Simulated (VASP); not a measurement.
# HgPt in VASP: notebook

The runs below take HgPt through single point, with PBE.

All numbers are computed with VASP 6.6.1; they aren't measurements. Logs are shortened: lines on timing, memory, paths and dates and some standing lists are left out, and cuts for length are marked.

## 1. The structure

The cell holds a slab with vacuum, 6 atoms: a = 2.971 Å, b = 2.971 Å, c = 21.562 Å, α = 90.00°, β = 90.00°, γ = 90.00°.

## 2. Single point, PBE

Input file INCAR:

```
SYSTEM = HgPt
PREC     = Accurate       ! precision mode
ENCUT    = 520            ! plane-wave cutoff, eV
EDIFF    = 1E-6           ! SCF threshold, eV
ISMEAR   = 1              ! smearing method
SIGMA    = 0.1            ! smearing width, eV
LREAL    = .False.        ! projectors in reciprocal space
LASPH    = .True.         ! aspherical terms in the spheres
NELM     = 100            ! most SCF steps
ALGO     = Fast           ! electronic algorithm
ISIF     = 2              ! what is computed and relaxed
LWAVE    = .False.        ! write WAVECAR
LCHARG   = .False.        ! write CHGCAR
LDIPOL   = .True.       
IDIPOL   = 3            
DIPOL    = 0.5 0.5 0.500
GGA      = PE             ! functional
NBANDS   = 42             ! bands
```

Input file KPOINTS:

```
Automatic mesh
0
Gamma
  6 6 1
  0 0 0
```

Input file POSCAR:

```
HgPt
1.0
    2.9710000000      0.0000000000      0.0000000000
    0.0000000000      2.9710000000      0.0000000000
    0.0000000000      0.0000000000     21.5625000000
Hg Pt
3 3
Direct
    0.0000000000      0.0000000000      0.2782608696
    0.0000000000      0.0000000000      0.4556521739
    0.0000000000      0.0000000000      0.6330434783
    0.5000000000      0.5000000000      0.3669565217
    0.5000000000      0.5000000000      0.5443478261
    0.5000000000      0.5000000000      0.7217391304
```

Potentials or basis: VASP PAW PBE potentials, release 64 (Hg, Pt).

Command:

```bash
cat potpaw_PBE.64/Hg/POTCAR potpaw_PBE.64/Pt/POTCAR > POTCAR
mpirun -np 1 vasp_std > vasp.out
```

OUTCAR:

```text
SYSTEM = HgPt
   PREC = Accurate
   ENCUT = 520
   EDIFF = 1E-6
   ISMEAR = 1
   LREAL = .False.
   LASPH = .True.
   NELM = 100
   ISIF = 2
   GGA = PE

 ion  position               nearest neighbor table
   1  0.000  0.000  0.278-   4 2.84   4 2.84   4 2.84   4 2.84   2 3.82
   2  0.000  0.000  0.456-   4 2.84   5 2.84   4 2.84   5 2.84   4 2.84   5 2.84   4 2.84   5 2.84
                             1 3.82   3 3.83
   3  0.000  0.000  0.633-   6 2.84   6 2.84   6 2.84   6 2.84   5 2.84   5 2.84   5 2.84   5 2.84
                             2 3.83
   4  0.500  0.500  0.367-   1 2.84   1 2.84   1 2.84   1 2.84   2 2.84   2 2.84   2 2.84   2 2.84

   5  0.500  0.500  0.544-   2 2.84   3 2.84   2 2.84   3 2.84   2 2.84   3 2.84   2 2.84   3 2.84

   6  0.500  0.500  0.722-   3 2.84   3 2.84   3 2.84   3 2.84

  LATTYP: Found a simple tetragonal cell.
 ALAT       =     2.9710000000
 C/A-ratio  =     7.2576573544

  Lattice vectors:

 A1 = (   2.9710000000,   0.0000000000,   0.0000000000)
 A2 = (   0.0000000000,   2.9710000000,   0.0000000000)
 A3 = (   0.0000000000,   0.0000000000,  21.5625000000)

Analysis of symmetry for initial positions (statically):
=====================================================================
 Subroutine PRICEL returns:
 Original cell was already a primitive cell.

 Routine SETGRP: Setting up the symmetry group for a
 simple tetragonal supercell.

 Subroutine GETGRP returns: Found  8 space group operations
 (whereof  8 operations were pure point group operations)
 out of a pool of 16 trial point group operations.

The static configuration has the point symmetry C_4v.

Analysis of symmetry for dynamics (positions and initial velocities):
=====================================================================
 Subroutine PRICEL returns:
 Original cell was already a primitive cell.

 Routine SETGRP: Setting up the symmetry group for a
 simple tetragonal supercell.

 Subroutine GETGRP returns: Found  8 space group operations
 (whereof  8 operations were pure point group operations)
 out of a pool of 16 trial point group operations.

The dynamic configuration has the point symmetry C_4v.

 Subroutine INISYM returns: Found  8 space group operations
 (whereof  8 operations are pure point group operations),
 and found     1 'primitive' translations

----------------------------------------------------------------------------------------

                                     Primitive cell

  volume of cell :     190.3288

  direct lattice vectors                    reciprocal lattice vectors
     2.971000000  0.000000000  0.000000000     0.336587008  0.000000000  0.000000000
     0.000000000  2.971000000  0.000000000     0.000000000  0.336587008  0.000000000
     0.000000000  0.000000000 21.562500000     0.000000000  0.000000000  0.046376812

  length of vectors
     2.971000000  2.971000000 21.562500000     0.336587008  0.336587008  0.046376812

  position of ions in fractional coordinates (direct lattice)
     0.000000000  0.000000000  0.278260870
     0.000000000  0.000000000  0.455652174
     0.000000000  0.000000000  0.633043478
     0.500000000  0.500000000  0.366956522
     0.500000000  0.500000000  0.544347826
     0.500000000  0.500000000  0.721739130

  ion indices of the primitive-cell ions
   primitive index   ion index
                 1           1
                 2           2
                 3           3
                 4           4
                 5           5
                 6           6

----------------------------------------------------------------------------------------

 KPOINTS: Automatic mesh

Automatic generation of k-mesh.
 Grid dimensions read from file:
 generate k-points for:    6    6    1

 Generating k-lattice:

  Cartesian coordinates                     Fractional coordinates (reciprocal lattice)
     0.056097835  0.000000000  0.000000000     0.166666667  0.000000000  0.000000000
     0.000000000  0.056097835  0.000000000     0.000000000  0.166666667  0.000000000
     0.000000000  0.000000000  0.046376812     0.000000000  0.000000000  1.000000000

  Length of vectors
     0.056097835  0.056097835  0.046376812

  Shift w.r.t. Gamma in fractional coordinates (k-lattice)
     0.000000000  0.000000000  0.000000000

 Subroutine IBZKPT returns following result:
 ===========================================

 Found     10 irreducible k-points:

 Following reciprocal coordinates:
            Coordinates               Weight
  0.000000  0.000000  0.000000      1.000000
  0.166667  0.000000  0.000000      4.000000
  0.333333  0.000000  0.000000      4.000000
  0.500000  0.000000  0.000000      2.000000
  0.166667  0.166667  0.000000      4.000000
  0.333333  0.166667  0.000000      8.000000
  0.500000  0.166667  0.000000      4.000000
  0.333333  0.333333  0.000000      4.000000
  0.500000  0.333333  0.000000      4.000000
  0.500000  0.500000  0.000000      1.000000
[... 37 lines left out ...]
     AMIX     =   0.40;   BMIX     =  1.00
     AMIX_MAG =   1.60;   BMIX_MAG =  1.00
  volume/ion in A,a.u.               =      31.72       214.07
  Fermi-wavevector in a.u.,A,eV,Ry     =   1.150150  2.173469 17.998415  1.322846
  Thomas-Fermi vector in A             =   2.286816
   LORBIT       =      0    0 simple, 1 ext, 2 COOP (PROOUT), +10 PAW based schemes
   GGA     = PE    functional components
   LHFCALC =     F    Hartree Fock is set to
   AEXX    =    0.0000 exact exchange contribution
   IVDW    =     0    specifies the selected vdW correction
   LEPSILON=     F    determine dielectric tensor
   LRPA    =     F    only Hartree local field effects (RPA)
 non-spin polarized calculation
 RMM-DIIS sequential band-by-band and
 Methfessel and Paxton  Order N= 1 SIGMA  =   0.10
  energy-cutoff  :      520.00
  volume of cell :      190.33
 maximum number of plane-waves:      5169
 NGX is ok and might be reduce to    24
   NGX = 11   NGY = 11   NGZ = 81

 dipolmoment           0.000000      0.000000     -0.000007 electrons x Angstroem

 number of electron      65.9999993 magnetization

 dipolmoment           0.000000      0.000000      0.063022 electrons x Angstroem

 Free energy of the ion-electron system (eV)
  ---------------------------------------------------
  ext. energy  EPLUGINS =         0.00000000
  ---------------------------------------------------
  free energy    TOTEN  =       -16.91146214 eV

  energy without entropy =      -16.90546781  energy(sigma->0) =      -16.90946403

 E-fermi :   1.6215     XC(G=0):  -7.6395

 val. band max:        1.5902805606   @ k =   0.0000   0.0000   0.0000
 cond. band min:       1.6215102127   @ k =   0.5000   0.5000   0.0000
 fundamental gap:      0.0312296522
 Fermi energy:         1.6214564134

 k-point     1 :       0.0000    0.0000    0.0000
  band No.  band energies     occupation
      1      -8.6751      2.00000
      2      -7.7496      2.00000
      3      -7.1539      2.00000
      4      -7.1287      2.00000
      5      -6.7961      2.00000
      6      -6.7784      2.00000
[... 34 lines left out ...]
     41       9.9328      0.00000
     42      10.6641      0.00000

 k-point     2 :       0.1667    0.0000    0.0000
  band No.  band energies     occupation
      1      -8.1191      2.00000
      2      -7.3269      2.00000
      3      -6.9959      2.00000
      4      -6.7898      2.00000
      5      -6.5687      2.00000
      6      -6.5455      2.00000
[... 34 lines left out ...]
     41       8.5108      0.00000
     42       9.5778      0.00000

 k-point     3 :       0.3333    0.0000    0.0000
  band No.  band energies     occupation
      1      -7.2065      2.00000
      2      -6.9722      2.00000
      3      -6.7913      2.00000
      4      -6.6380      2.00000
      5      -6.4694      2.00000
      6      -5.9883      2.00000
[... 267 lines left out ...]
      4      -6.3885      2.00000
      5      -6.3653      2.00000
      6      -6.2523      2.00000
[... 34 lines left out ...]
     41       7.3894      0.00000
     42       8.3689      0.00000

 k-point    10 :       0.5000    0.5000    0.0000
  band No.  band energies     occupation
      1      -7.2924      2.00000
      2      -6.8115      2.00000
      3      -6.6535      2.00000
      4      -6.6535      2.00000
      5      -6.6251      2.00000
      6      -6.2186      2.00000
[... 34 lines left out ...]
     41       6.9143      0.00000
     42       7.9078      0.00000

------------------------ aborting loop because EDIFF is reached ----------------------------------------

 vacuum level on the upper side and lower side of the slab       (xc-potential included)         0.619        -0.641

  FORCE on cell =-STRESS in cart. coord.  units (eV):
  Direction    XX          YY          ZZ          XY          YZ          ZX
  --------------------------------------------------------------------------------------
  -------------------------------------------------------------------------------------
  Total        4.2697214      4.2697214      6.2931612      0.0000000      0.0000000     -0.0000000
  in kB       35.9422863     35.9422863     52.9754949      0.0000000      0.0000000     -0.0000000
  external PRESSURE =      41.6200225 kB  Pullay stress =       0.0000000 kB

 VOLUME and BASIS-vectors are now :
 -----------------------------------------------------------------------------
  energy-cutoff  :      520.00
  volume of cell :      190.33
      direct lattice vectors                 reciprocal lattice vectors
     2.971000000  0.000000000  0.000000000     0.336587008  0.000000000  0.000000000
     0.000000000  2.971000000  0.000000000     0.000000000  0.336587008  0.000000000
     0.000000000  0.000000000 21.562500000     0.000000000  0.000000000  0.046376812

 POSITION                                       TOTAL-FORCE (eV/Angst)
 -----------------------------------------------------------------------------------
      0.00000      0.00000      6.00000         0.000000     -0.000000     -0.796173
      0.00000      0.00000      9.82500         0.000000      0.000000      0.092764
      0.00000      0.00000     13.65000        -0.000000     -0.000000      0.641587
      1.48550      1.48550      7.91250        -0.000000      0.000000     -0.039763
      1.48550      1.48550     11.73750         0.000000      0.000000     -0.060234
      1.48550      1.48550     15.56250         0.000000      0.000000      0.161819
 -----------------------------------------------------------------------------------
    total drift:                                0.000000     -0.000000     -0.000889

  FREE ENERGIE OF THE ION-ELECTRON SYSTEM (eV)
  ---------------------------------------------------
  free  energy   TOTEN  =       -16.9114621436 eV

  energy  without entropy=      -16.9054678063  energy(sigma->0) =      -16.90946403

 vacuum level on the upper side and lower side of the slab         7.212         5.914
```

Run time: 68 s. Hardware: 1 thread of Intel Xeon 6975P-C (Granite Rapids), shared host; peak memory 0.32 GiB.

Results:

```yaml
Free_energy: -16.9115 eV
Largest_force: 0.796 eV/Å
Band_gap_on_the_k_mesh: none (metal or under the smearing width)
```

Forces in eV/Å, atoms in the order of the input:
```
Hg   0.000  0.000 -0.796
Hg   0.000  0.000  0.093
Hg   0.000  0.000  0.642
Pt   0.000  0.000 -0.040
Pt   0.000  0.000 -0.060
Pt   0.000  0.000  0.162
```

Levels at points of the mesh, in eV from the Fermi level:
| k point | band 29 | band 30 | band 31 | band 32 | band 33 | band 34 | band 35 | band 36 | band 37 | band 38 |
| --- | --- | --- | --- | --- | --- | --- | --- | --- | --- | --- |
| (0.00, 0.00, 0.00) | -1.51 | -1.18 | -1.12 | -0.95 | -0.57 | -0.57 | -0.03 | 0.28 | 1.80 | 4.29 |
| (0.50, 0.00, 0.00) | -1.63 | -1.33 | -1.03 | -0.39 | -0.27 | 0.12 | 0.56 | 0.79 | 0.96 | 3.31 |
| (0.50, 0.50, 0.00) | 0.00 | 0.77 | 0.77 | 0.90 | 1.98 | 2.64 | 2.64 | 2.81 | 3.77 | 4.70 |

Spin-orbit coupling is left out, which matters for the levels of Hg, Pt.

## 3. Single point, PBE

Input file INCAR:

```
PREC     = Accurate       # precision mode
ENCUT    = 520            # plane-wave cutoff, eV
EDIFF    = 1E-7           # SCF threshold, eV
ISMEAR   = 1              # smearing method
SIGMA    = 0.1            # smearing width, eV
LREAL    = False          # projectors in reciprocal space
LASPH    = True           # aspherical terms in the spheres
NELM     = 100            # most SCF steps
ALGO     = Normal         # electronic algorithm
ISIF     = 2              # what is computed and relaxed
LWAVE    = False          # write WAVECAR
LCHARG   = False          # write CHGCAR
LDIPOL   = True         
IDIPOL   = 3            
DIPOL    = 0.5 0.5 0.500
GGA      = PE             # functional
NBANDS   = 18             # bands
```

Input file KPOINTS:

```
Automatic mesh
0
Gamma
  6 6 1
```

Input file POSCAR:

```
HgPt
1.0
    2.9710000000      0.0000000000      0.0000000000
    0.0000000000      2.9710000000      0.0000000000
    0.0000000000      0.0000000000     13.9125000000
Hg Pt
1 1
Direct
    0.0000000000      0.0000000000      0.4312668464
    0.5000000000      0.5000000000      0.5687331536
```

Potentials or basis: VASP PAW PBE potentials, release 64 (Hg, Pt).

Command:

```bash
cat potpaw_PBE.64/Hg/POTCAR potpaw_PBE.64/Pt/POTCAR > POTCAR
mpirun -np 1 vasp_std > vasp.out
```

Run time: 16 s. Hardware: 1 thread of Intel Xeon 6975P-C (Granite Rapids), shared host; peak memory 0.24 GiB.

The run converged. Its results:

```yaml
Free_energy: -4.8301 eV
Largest_force: 0.023 eV/Å
Band_gap_on_the_k_mesh: none (metal or under the smearing width)
```

Forces in eV/Å, atoms in the order of the input:
```
Hg   0.000  0.000 -0.023
Pt   0.000  0.000  0.023
```

Levels at points of the mesh, in eV from the Fermi level:
| k point | band 8 | band 9 | band 10 | band 11 | band 12 | band 13 | band 14 | band 15 |
| --- | --- | --- | --- | --- | --- | --- | --- | --- |
| (0.00, 0.00, 0.00) | -3.15 | -1.02 | -0.55 | -0.55 | 0.05 | 1.74 | 4.54 | 5.58 |
| (0.50, 0.00, 0.00) | -2.16 | -0.99 | -0.61 | -0.33 | 1.10 | 2.11 | 3.73 | 7.27 |
| (0.50, 0.50, 0.00) | -2.00 | -0.57 | 0.97 | 2.95 | 2.95 | 3.00 | 6.41 | 7.78 |

## 4. Single point, PBE

Input file INCAR:

```
  PREC = Accurate
  ENCUT = 520
  EDIFF = 1E-7
  ISMEAR = 1
  SIGMA = 0.1
  LREAL = False
  LASPH = True
  NELM = 100
  ALGO = Normal
  ISIF = 2
  LWAVE = False
  LCHARG = True
  LDIPOL = True
  IDIPOL = 3
  DIPOL = 0.5 0.5 0.500
  GGA = PE
  LELF = True
  LVHAR = True
  LVACPOTAV = True
  NBANDS = 54
```

KPOINTS is that of step 3.

Input file POSCAR:

```
HgPt
1.0
    2.9710000000      0.0000000000      0.0000000000
    0.0000000000      2.9710000000      0.0000000000
    0.0000000000      0.0000000000     25.3875000000
Hg Pt
4 4
Direct
    0.0000000000      0.0000000000      0.2363367799
    0.0000000000      0.0000000000      0.3870014771
    0.0000000000      0.0000000000      0.5376661743
    0.0000000000      0.0000000000      0.6883308715
    0.5000000000      0.5000000000      0.3116691285
    0.5000000000      0.5000000000      0.4623338257
    0.5000000000      0.5000000000      0.6129985229
    0.5000000000      0.5000000000      0.7636632201
```

Command:

```bash
cat potpaw_PBE.64/Hg/POTCAR potpaw_PBE.64/Pt/POTCAR > POTCAR
mpirun -np 1 vasp_std > vasp.out
```

It took 4.2 min on 1 thread of Intel Xeon 6975P-C (Granite Rapids), shared host; peak memory 0.38 GiB.

The run converged. Its results:

| Property | Result |
| --- | --- |
| Free energy | -22.9514 eV |
| Largest force | 0.900 eV/Å |
| Band gap on the k mesh | none (metal or under the smearing width) |
| Work function of the upper face | 5.60 eV |
| Work function of the lower face | 4.31 eV |

Forces on the atoms (eV/Å):
```
Hg   0.000  0.000 -0.900
Hg   0.000  0.000 -0.018
Hg   0.000  0.000  0.015
Hg   0.000  0.000  0.740
Pt   0.000  0.000  0.054
Pt   0.000  0.000  0.038
Pt   0.000  0.000 -0.097
Pt   0.000  0.000  0.167
```

Levels at points of the mesh, in eV from the Fermi level:
```tsv
k point	band 42	band 43	band 44	band 45	band 46	band 47
(0.00, 0.00, 0.00)	-1.06	-0.96	-0.72	-0.56	-0.56	0.00
(0.50, 0.00, 0.00)	-1.00	-0.51	-0.38	0.17	0.32	0.64
(0.50, 0.50, 0.00)	0.93	1.83	1.83	1.85	2.40	3.18
```

## 5. Single point, PBE

Input file INCAR:

```
  ALGO = Fast
  DIPOL = 0.5 0.5 0.500
  EDIFF = 1E-6
  ENCUT = 520
  GGA = PE
  IDIPOL = 3
  ISIF = 2
  ISMEAR = 1
  LASPH = T
  LCHARG = T
  LDIPOL = T
  LELF = T
  LREAL = F
  LVACPOTAV = T
  LVHAR = T
  LWAVE = F
  NBANDS = 30
  NELM = 100
  PREC = Accurate
  SIGMA = 0.1
```

Input file KPOINTS:

```
k-points
0
Gamma
  6 6 1
```

Input file POSCAR:

```
HgPt
1.0
    2.9710000000      0.0000000000      0.0000000000
    0.0000000000      2.9710000000      0.0000000000
    0.0000000000      0.0000000000     17.7375000000
Hg Pt
2 2
Direct
    0.0000000000      0.0000000000      0.3382663848
    0.0000000000      0.0000000000      0.5539112051
    0.5000000000      0.5000000000      0.4460887949
    0.5000000000      0.5000000000      0.6617336152
```

Command:

```bash
cat potpaw_PBE.64/Hg/POTCAR potpaw_PBE.64/Pt/POTCAR > POTCAR
mpirun -np 1 vasp_std > vasp.out
```

Run time: 33 s. Hardware: 1 thread of Intel Xeon 6975P-C (Granite Rapids), shared host; peak memory 0.28 GiB.

The run converged. Its results:

```
Free energy                     : -10.8193 eV
Largest force                   : 0.893 eV/Å
Band gap on the k mesh          : none (metal or under the smearing width)
Work function of the upper face : 5.59 eV
Work function of the lower face : 4.23 eV
```

Forces on the atoms (eV/Å):
```
Hg   0.000  0.000 -0.742
Hg   0.000  0.000  0.893
Pt   0.000  0.000 -0.157
Pt   0.000  0.000  0.006
```

Levels at points of the mesh, in eV from the Fermi level:
```
           k point  band 19  band 20  band 21  band 22  band 23  band 24  band 25  band 26
(0.00, 0.00, 0.00)    -1.65    -1.08    -0.62    -0.62    -0.36    -0.04     1.71     4.22
(0.50, 0.00, 0.00)    -1.51    -1.05    -0.43    -0.06     0.07     0.89     0.96     3.37
(0.50, 0.50, 0.00)    -0.11     0.88     1.30     1.30     2.15     3.48     4.11     4.11
```

The run has no spin-orbit coupling, so splittings on Hg, Pt are missing.

## 6. Summary

```csv
cell,gap on the mesh (eV),largest force (eV/Å),work function (eV)
"P4mm, 31.72 Å³/atom",none,0.80,-
"P4mm, 61.4 Å³/atom",none,0.02,-
"P4mm, 28.01 Å³/atom",none,0.90,5.60
"P4mm, 39.14 Å³/atom",none,0.89,5.59
```

Alike in all rows: task single point; level PBE; potentials or basis VASP PAW PBE potentials, release 64 (Hg, Pt); no spin polarisation; k mesh 6 × 6 × 1; cutoff (eV) 520; smearing methfessel-paxton 0.1 eV.

Every run on the cell as given and a fine mesh finds a metal.

Total energies depend on the potentials used, so only differences within one code and one set of settings carry meaning.
